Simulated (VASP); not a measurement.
# Mo3Pt (Pm-3n) in VASP: notebook

The runs below take Mo3Pt through single point, with r2SCAN.

All numbers are computed with VASP 6.6.1; they aren't measurements. Logs are shortened: lines on timing, memory, paths and dates and some standing lists are left out, and cuts for length are marked.

## 1. The cell of the first run

It takes space group Pm-3n (No. 223, cubic). The conventional cell has a = 5.051 Å, b = 5.051 Å, c = 5.051 Å, α = 90.00°, β = 90.00°, γ = 90.00°. Mo (site symmetry -4m2) has 10 Mo at 2.53 to 3.09 Å and 4 Pt at 2.82 Å within 3.3 Å. Pt (site symmetry m-3) has 12 Mo at 2.82 Å within 3.7 Å.

## 2. Single point, r2SCAN

Input file POSCAR:

```
Mo3Pt
1.0
    5.0510350500      0.0000000000      0.0000000000
    0.0000000000      5.0510350500      0.0000000000
    0.0000000000      0.0000000000      5.0510350500
Mo Pt
6 2
Direct
    0.2500000000      0.0000000000      0.5000000000
    0.5000000000      0.7500000000      0.0000000000
    0.7500000000      0.0000000000      0.5000000000
    0.5000000000      0.2500000000      0.0000000000
    0.0000000000      0.5000000000      0.7500000000
    0.0000000000      0.5000000000      0.2500000000
    0.0000000000      0.0000000000      0.0000000000
    0.5000000000      0.5000000000      0.5000000000
```

Input file INCAR.step1:

```
SYSTEM = Mo3Pt
PREC = Accurate
ENCUT = 520
ISMEAR = -1
SIGMA = 0.1
LREAL = .FALSE.
LASPH = .TRUE.
NELM = 80
NBANDS = 62
GGA = PE
ALGO = Normal
EDIFF = 1E-4
LWAVE = .TRUE.
LCHARG = .FALSE.
```

Input file INCAR.step2:

```
SYSTEM = Mo3Pt
PREC = Accurate
ENCUT = 520
EDIFF = 1E-6
ISMEAR = -1
SIGMA = 0.1
LREAL = .FALSE.
LASPH = .TRUE.
NELM = 80
ALGO = Normal
ISIF = 2
LWAVE = .FALSE.
LCHARG = .FALSE.
METAGGA = R2SCAN
LMIXTAU = .TRUE.
NBANDS = 62
ISTART = 1
```

Input file KPOINTS:

```
Automatic mesh
0
G
  7 7 7
  0 0 0
```

Potentials or basis: VASP PAW PBE potentials, release 64 (Mo_sv, Pt).

Run with:

```bash
$ cat potpaw_PBE.64/Mo_sv/POTCAR potpaw_PBE.64/Pt/POTCAR > POTCAR
$ cp INCAR.step1 INCAR
$ mpirun -np 1 vasp_std > vasp.out
$ cp INCAR.step2 INCAR
$ mpirun -np 1 vasp_std > vasp.out
```

OUTCAR:

```text
SYSTEM = Mo3Pt
   PREC = Accurate
   ENCUT = 520
   EDIFF = 1E-6
   ISMEAR = -1
   LREAL = .FALSE.
   LASPH = .TRUE.
   NELM = 80
   ISIF = 2
   METAGGA = R2SCAN
   ISTART = 1

 ion  position               nearest neighbor table
   1  0.250  0.000  0.500-   3 2.53   3 2.53   8 2.82   7 2.82   8 2.82   7 2.82   4 3.09   2 3.09
                             4 3.09   5 3.09   5 3.09   6 3.09   6 3.09   2 3.09
   2  0.500  0.750  0.000-   4 2.53   4 2.53   8 2.82   8 2.82   7 2.82   7 2.82   1 3.09   1 3.09
                             3 3.09   5 3.09   6 3.09   5 3.09   6 3.09   3 3.09
   3  0.750  0.000  0.500-   1 2.53   1 2.53   8 2.82   7 2.82   8 2.82   7 2.82   4 3.09   2 3.09
                             4 3.09   5 3.09   5 3.09   6 3.09   6 3.09   2 3.09
   4  0.500  0.250  0.000-   2 2.53   2 2.53   8 2.82   8 2.82   7 2.82   7 2.82   3 3.09   1 3.09
                             3 3.09   5 3.09   6 3.09   5 3.09   6 3.09   1 3.09
   5  0.000  0.500  0.750-   6 2.53   6 2.53   8 2.82   7 2.82   7 2.82   8 2.82   3 3.09   4 3.09
                             1 3.09   3 3.09   1 3.09   2 3.09   4 3.09   2 3.09
   6  0.000  0.500  0.250-   5 2.53   5 2.53   8 2.82   7 2.82   7 2.82   8 2.82   3 3.09   4 3.09
                             1 3.09   3 3.09   1 3.09   2 3.09   4 3.09   2 3.09
   7  0.000  0.000  0.000-   1 2.82   2 2.82   3 2.82   4 2.82   5 2.82   6 2.82   1 2.82   3 2.82
                             5 2.82   6 2.82   2 2.82   4 2.82
   8  0.500  0.500  0.500-   1 2.82   2 2.82   3 2.82   4 2.82   5 2.82   6 2.82   2 2.82   4 2.82
                             1 2.82   3 2.82   5 2.82   6 2.82

  LATTYP: Found a simple cubic cell.
 ALAT       =     5.0510350500

  Lattice vectors:

 A1 = (   5.0510350500,   0.0000000000,   0.0000000000)
 A2 = (   0.0000000000,   5.0510350500,   0.0000000000)
 A3 = (   0.0000000000,   0.0000000000,   5.0510350500)

Analysis of symmetry for initial positions (statically):
=====================================================================
 Subroutine PRICEL returns:
 Original cell was already a primitive cell.

 Routine SETGRP: Setting up the symmetry group for a
 simple cubic supercell.

 Subroutine GETGRP returns: Found 48 space group operations
 (whereof 24 operations were pure point group operations)
 out of a pool of 48 trial point group operations.

The static configuration has the point symmetry T_h .
 The point group associated with its full space group is O_h .

Analysis of symmetry for dynamics (positions and initial velocities):
=====================================================================
 Subroutine PRICEL returns:
 Original cell was already a primitive cell.

 Routine SETGRP: Setting up the symmetry group for a
 simple cubic supercell.

 Subroutine GETGRP returns: Found 48 space group operations
 (whereof 24 operations were pure point group operations)
 out of a pool of 48 trial point group operations.

The dynamic configuration has the point symmetry T_h .
 The point group associated with its full space group is O_h .

 Subroutine INISYM returns: Found 48 space group operations
 (whereof 24 operations are pure point group operations),
 and found     1 'primitive' translations

----------------------------------------------------------------------------------------

                                     Primitive cell

  volume of cell :     128.8668

  direct lattice vectors                    reciprocal lattice vectors
     5.051035050  0.000000000  0.000000000     0.197979224  0.000000000  0.000000000
     0.000000000  5.051035050  0.000000000     0.000000000  0.197979224  0.000000000
     0.000000000  0.000000000  5.051035050     0.000000000  0.000000000  0.197979224

  length of vectors
     5.051035050  5.051035050  5.051035050     0.197979224  0.197979224  0.197979224

  position of ions in fractional coordinates (direct lattice)
     0.250000000  0.000000000  0.500000000
     0.500000000  0.750000000  0.000000000
     0.750000000  0.000000000  0.500000000
     0.500000000  0.250000000  0.000000000
     0.000000000  0.500000000  0.750000000
     0.000000000  0.500000000  0.250000000
     0.000000000  0.000000000  0.000000000
     0.500000000  0.500000000  0.500000000

  ion indices of the primitive-cell ions
   primitive index   ion index
                 1           1
                 2           2
                 3           3
                 4           4
                 5           5
                 6           6
                 7           7
                 8           8

----------------------------------------------------------------------------------------

 KPOINTS: Automatic mesh

Automatic generation of k-mesh.
 Grid dimensions read from file:
 generate k-points for:    7    7    7

 Generating k-lattice:

  Cartesian coordinates                     Fractional coordinates (reciprocal lattice)
     0.028282746  0.000000000  0.000000000     0.142857143  0.000000000  0.000000000
     0.000000000  0.028282746  0.000000000     0.000000000  0.142857143  0.000000000
     0.000000000  0.000000000  0.028282746     0.000000000  0.000000000  0.142857143

  Length of vectors
     0.028282746  0.028282746  0.028282746

  Shift w.r.t. Gamma in fractional coordinates (k-lattice)
     0.000000000  0.000000000  0.000000000

 Subroutine IBZKPT returns following result:
 ===========================================

 Found     20 irreducible k-points:

 Following reciprocal coordinates:
            Coordinates               Weight
  0.000000  0.000000  0.000000      1.000000
  0.142857  0.000000  0.000000      6.000000
  0.285714  0.000000  0.000000      6.000000
  0.428571  0.000000  0.000000      6.000000
  0.142857  0.142857  0.000000     12.000000
  0.285714  0.142857  0.000000     24.000000
[... 12 lines left out ...]
  0.428571  0.428571  0.285714     24.000000
  0.428571  0.428571  0.428571      8.000000
   k-points           NKPTS =     20   k-points in BZ     NKDIM =     20   number of bands    NBANDS=     62
   number of dos      NEDOS =    301   number of ions     NIONS =      8
   total plane-waves  NPLWV =  64000
   dimension x,y,z NGX =    40 NGY =   40 NGZ =   40
   dimension x,y,z NGXF=    80 NGYF=   80 NGZF=   80
   ions per type =               6   2
   NGX,Y,Z   is equivalent  to a cutoff of  13.17, 13.17, 13.17 a.u.
   NGXF,Y,Z  is equivalent  to a cutoff of  26.33, 26.33, 26.33 a.u.
 SYSTEM =  Mo3Pt
   PREC   = accura    normal or accurate (medium, high low for compatibility)
   ISTART =      1    job   : 0-new  1-cont  2-samecut
   ICHARG =      0    charge: 1-file 2-atom 10-const
   ISPIN  =      1    spin polarized calculation?
   LNONCOLLINEAR =      F non collinear calculations
   LSORBIT =      F    spin-orbit coupling
   LASPH  =      T    aspherical Exc in radial PAW
   ENCUT  =  520.0 eV  38.22 Ry    6.18 a.u.   9.39  9.39  9.39*2*pi/ulx,y,z
   NELM   =     80;   NELMIN=  2; NELMDL=  0     # of ELM steps
   EDIFF  = 0.1E-05   stopping-criterion for ELM
   LREAL  =      F    real-space projection
   EDIFFG = 0.1E-04   stopping-criterion for IOM
   NSW    =      0    number of steps for IOM
   IBRION =     -1    ionic relax: 0-MD 1-quasi-New 2-CG
   NFREE  =      0    steps in history (QN), initial steepest desc. (CG)
   ISIF   =      2    stress and relaxation
   ISYM   =      2    0-nonsym 1-usesym 2-fastsym
   POTIM  = 0.5000    time-step for ionic-motion
   TEBEG  =    0.0;   TEEND  =   0.0 temperature during run
   PSTRESS=    0.0 pullay stress
   NELECT =     104.0000    total number of electrons
   NUPDOWN=      -1.0000    fix difference up-down
   EMIN   =  10.00;   EMAX   =-10.00  energy-range for DOS
   EFERMI =   0.00;   METHOD = LEGACY
   ISMEAR =    -1;   SIGMA  =   0.10  broadening in eV -4-tet -1-fermi 0-gaus
   EFERMI_NEDOS =   21; number of points for ismear=-14 and -15
   IALGO  =     38    algorithm
   IMIX   =      4    mixing-type and parameters
     AMIX     =   0.40;   BMIX     =  1.00
     AMIX_MAG =   1.60;   BMIX_MAG =  1.00
  volume/ion in A,a.u.               =      16.11       108.70
  Fermi-wavevector in a.u.,A,eV,Ry     =   1.524189  2.880300 31.608414  2.323153
  Thomas-Fermi vector in A             =   2.632530
   LORBIT       =      0    0 simple, 1 ext, 2 COOP (PROOUT), +10 PAW based schemes
   METAGGA = R2SCAN    functional components
   LHFCALC =     F    Hartree Fock is set to
   AEXX    =    0.0000 exact exchange contribution
   IVDW    =     0    specifies the selected vdW correction
   LEPSILON=     F    determine dielectric tensor
   LRPA    =     F    only Hartree local field effects (RPA)
 non-spin polarized calculation
  energy-cutoff  :      520.00
  volume of cell :      128.87
 maximum number of plane-waves:      3493
 NGX is ok and might be reduce to    40
   NGX = 19   NGY = 19   NGZ = 19

 number of electron     104.0000033 magnetization

 Free energy of the ion-electron system (eV)
  ---------------------------------------------------
  ext. energy  EPLUGINS =         0.00000000
  ---------------------------------------------------
  free energy    TOTEN  =      -260.34595499 eV

  energy without entropy =     -260.09782123  energy(sigma->0) =     -260.22188811

 E-fermi :  11.5321     XC(G=0): -14.3996

 val. band max:       11.5312943892   @ k =   0.2857   0.1429   0.1429
 cond. band min:      11.5429247915   @ k =   0.4286   0.4286   0.4286
 fundamental gap:      0.0116304022
 Fermi energy:        11.5321486606

 k-point     1 :       0.0000    0.0000    0.0000
  band No.  band energies     occupation
      1     -51.5793      2.00000
      2     -51.4963      2.00000
      3     -51.4963      2.00000
      4     -51.2392      2.00000
      5     -51.2392      2.00000
      6     -51.2392      2.00000
[... 54 lines left out ...]
     61      14.5924      0.00000
     62      14.5924      0.00000

 k-point     2 :       0.1429    0.0000    0.0000
  band No.  band energies     occupation
      1     -51.5724      2.00000
      2     -51.4993      2.00000
      3     -51.4868      2.00000
      4     -51.2534      2.00000
      5     -51.2392      2.00000
      6     -51.2392      2.00000
[... 1169 lines left out ...]
      6     -51.3470      2.00000
[... 54 lines left out ...]
     61      13.4059      0.00000
     62      13.4833      0.00000

------------------------ aborting loop because EDIFF is reached ----------------------------------------

  FORCE on cell =-STRESS in cart. coord.  units (eV):
  Direction    XX          YY          ZZ          XY          YZ          ZX
  --------------------------------------------------------------------------------------
  -------------------------------------------------------------------------------------
  Total       -7.4701083     -7.4701083     -7.4701083      0.0000000     -0.0000000      0.0000000
  in kB      -92.8744665    -92.8744665    -92.8744665      0.0000000     -0.0000000      0.0000000
  external PRESSURE =     -92.8744665 kB  Pullay stress =       0.0000000 kB

 VOLUME and BASIS-vectors are now :
 -----------------------------------------------------------------------------
  energy-cutoff  :      520.00
  volume of cell :      128.87
      direct lattice vectors                 reciprocal lattice vectors
     5.051035050  0.000000000  0.000000000     0.197979224  0.000000000  0.000000000
     0.000000000  5.051035050  0.000000000     0.000000000  0.197979224  0.000000000
     0.000000000  0.000000000  5.051035050     0.000000000  0.000000000  0.197979224

 POSITION                                       TOTAL-FORCE (eV/Angst)
 -----------------------------------------------------------------------------------
      1.26276      0.00000      2.52552        -0.000000     -0.000000     -0.000000
      2.52552      3.78828      0.00000         0.000000      0.000000     -0.000000
      3.78828      0.00000      2.52552         0.000000     -0.000000      0.000000
      2.52552      1.26276      0.00000        -0.000000     -0.000000     -0.000000
      0.00000      2.52552      3.78828         0.000000      0.000000     -0.000000
      0.00000      2.52552      1.26276        -0.000000     -0.000000      0.000000
      0.00000      0.00000      0.00000        -0.000000      0.000000      0.000000
      2.52552      2.52552      2.52552        -0.000000      0.000000      0.000000
 -----------------------------------------------------------------------------------
    total drift:                                0.000000     -0.000000      0.000000

  FREE ENERGIE OF THE ION-ELECTRON SYSTEM (eV)
  ---------------------------------------------------
  free  energy   TOTEN  =      -260.3459549863 eV

  energy  without entropy=     -260.0978212312  energy(sigma->0) =     -260.22188811
```

It took 6.3 min on 1 thread of Intel Xeon Platinum 8488C (Sapphire Rapids), shared host; peak memory 0.32 GiB.

Results:

- Free energy: -260.3460 eV
- Pressure: -9.3 GPa
- Band gap on the k mesh: zero (bands 52 and 53 overlap by 0.92 eV)

Levels at points of the mesh, in eV from the Fermi level:
| k point | band 49 | band 50 | band 51 | band 52 | band 53 | band 54 | band 55 | band 56 |
| --- | --- | --- | --- | --- | --- | --- | --- | --- |
| (0.00, 0.00, 0.00) | -1.53 | -0.24 | -0.24 | -0.02 | -0.02 | -0.02 | 1.33 | 1.33 |

Caveat: the cell stands under tension; the PAW data sets were made with another functional, which shifts forces and pressure a little; spin-orbit coupling is left out, which moves the levels of the heavy elements.

[end of part 1 of 2]
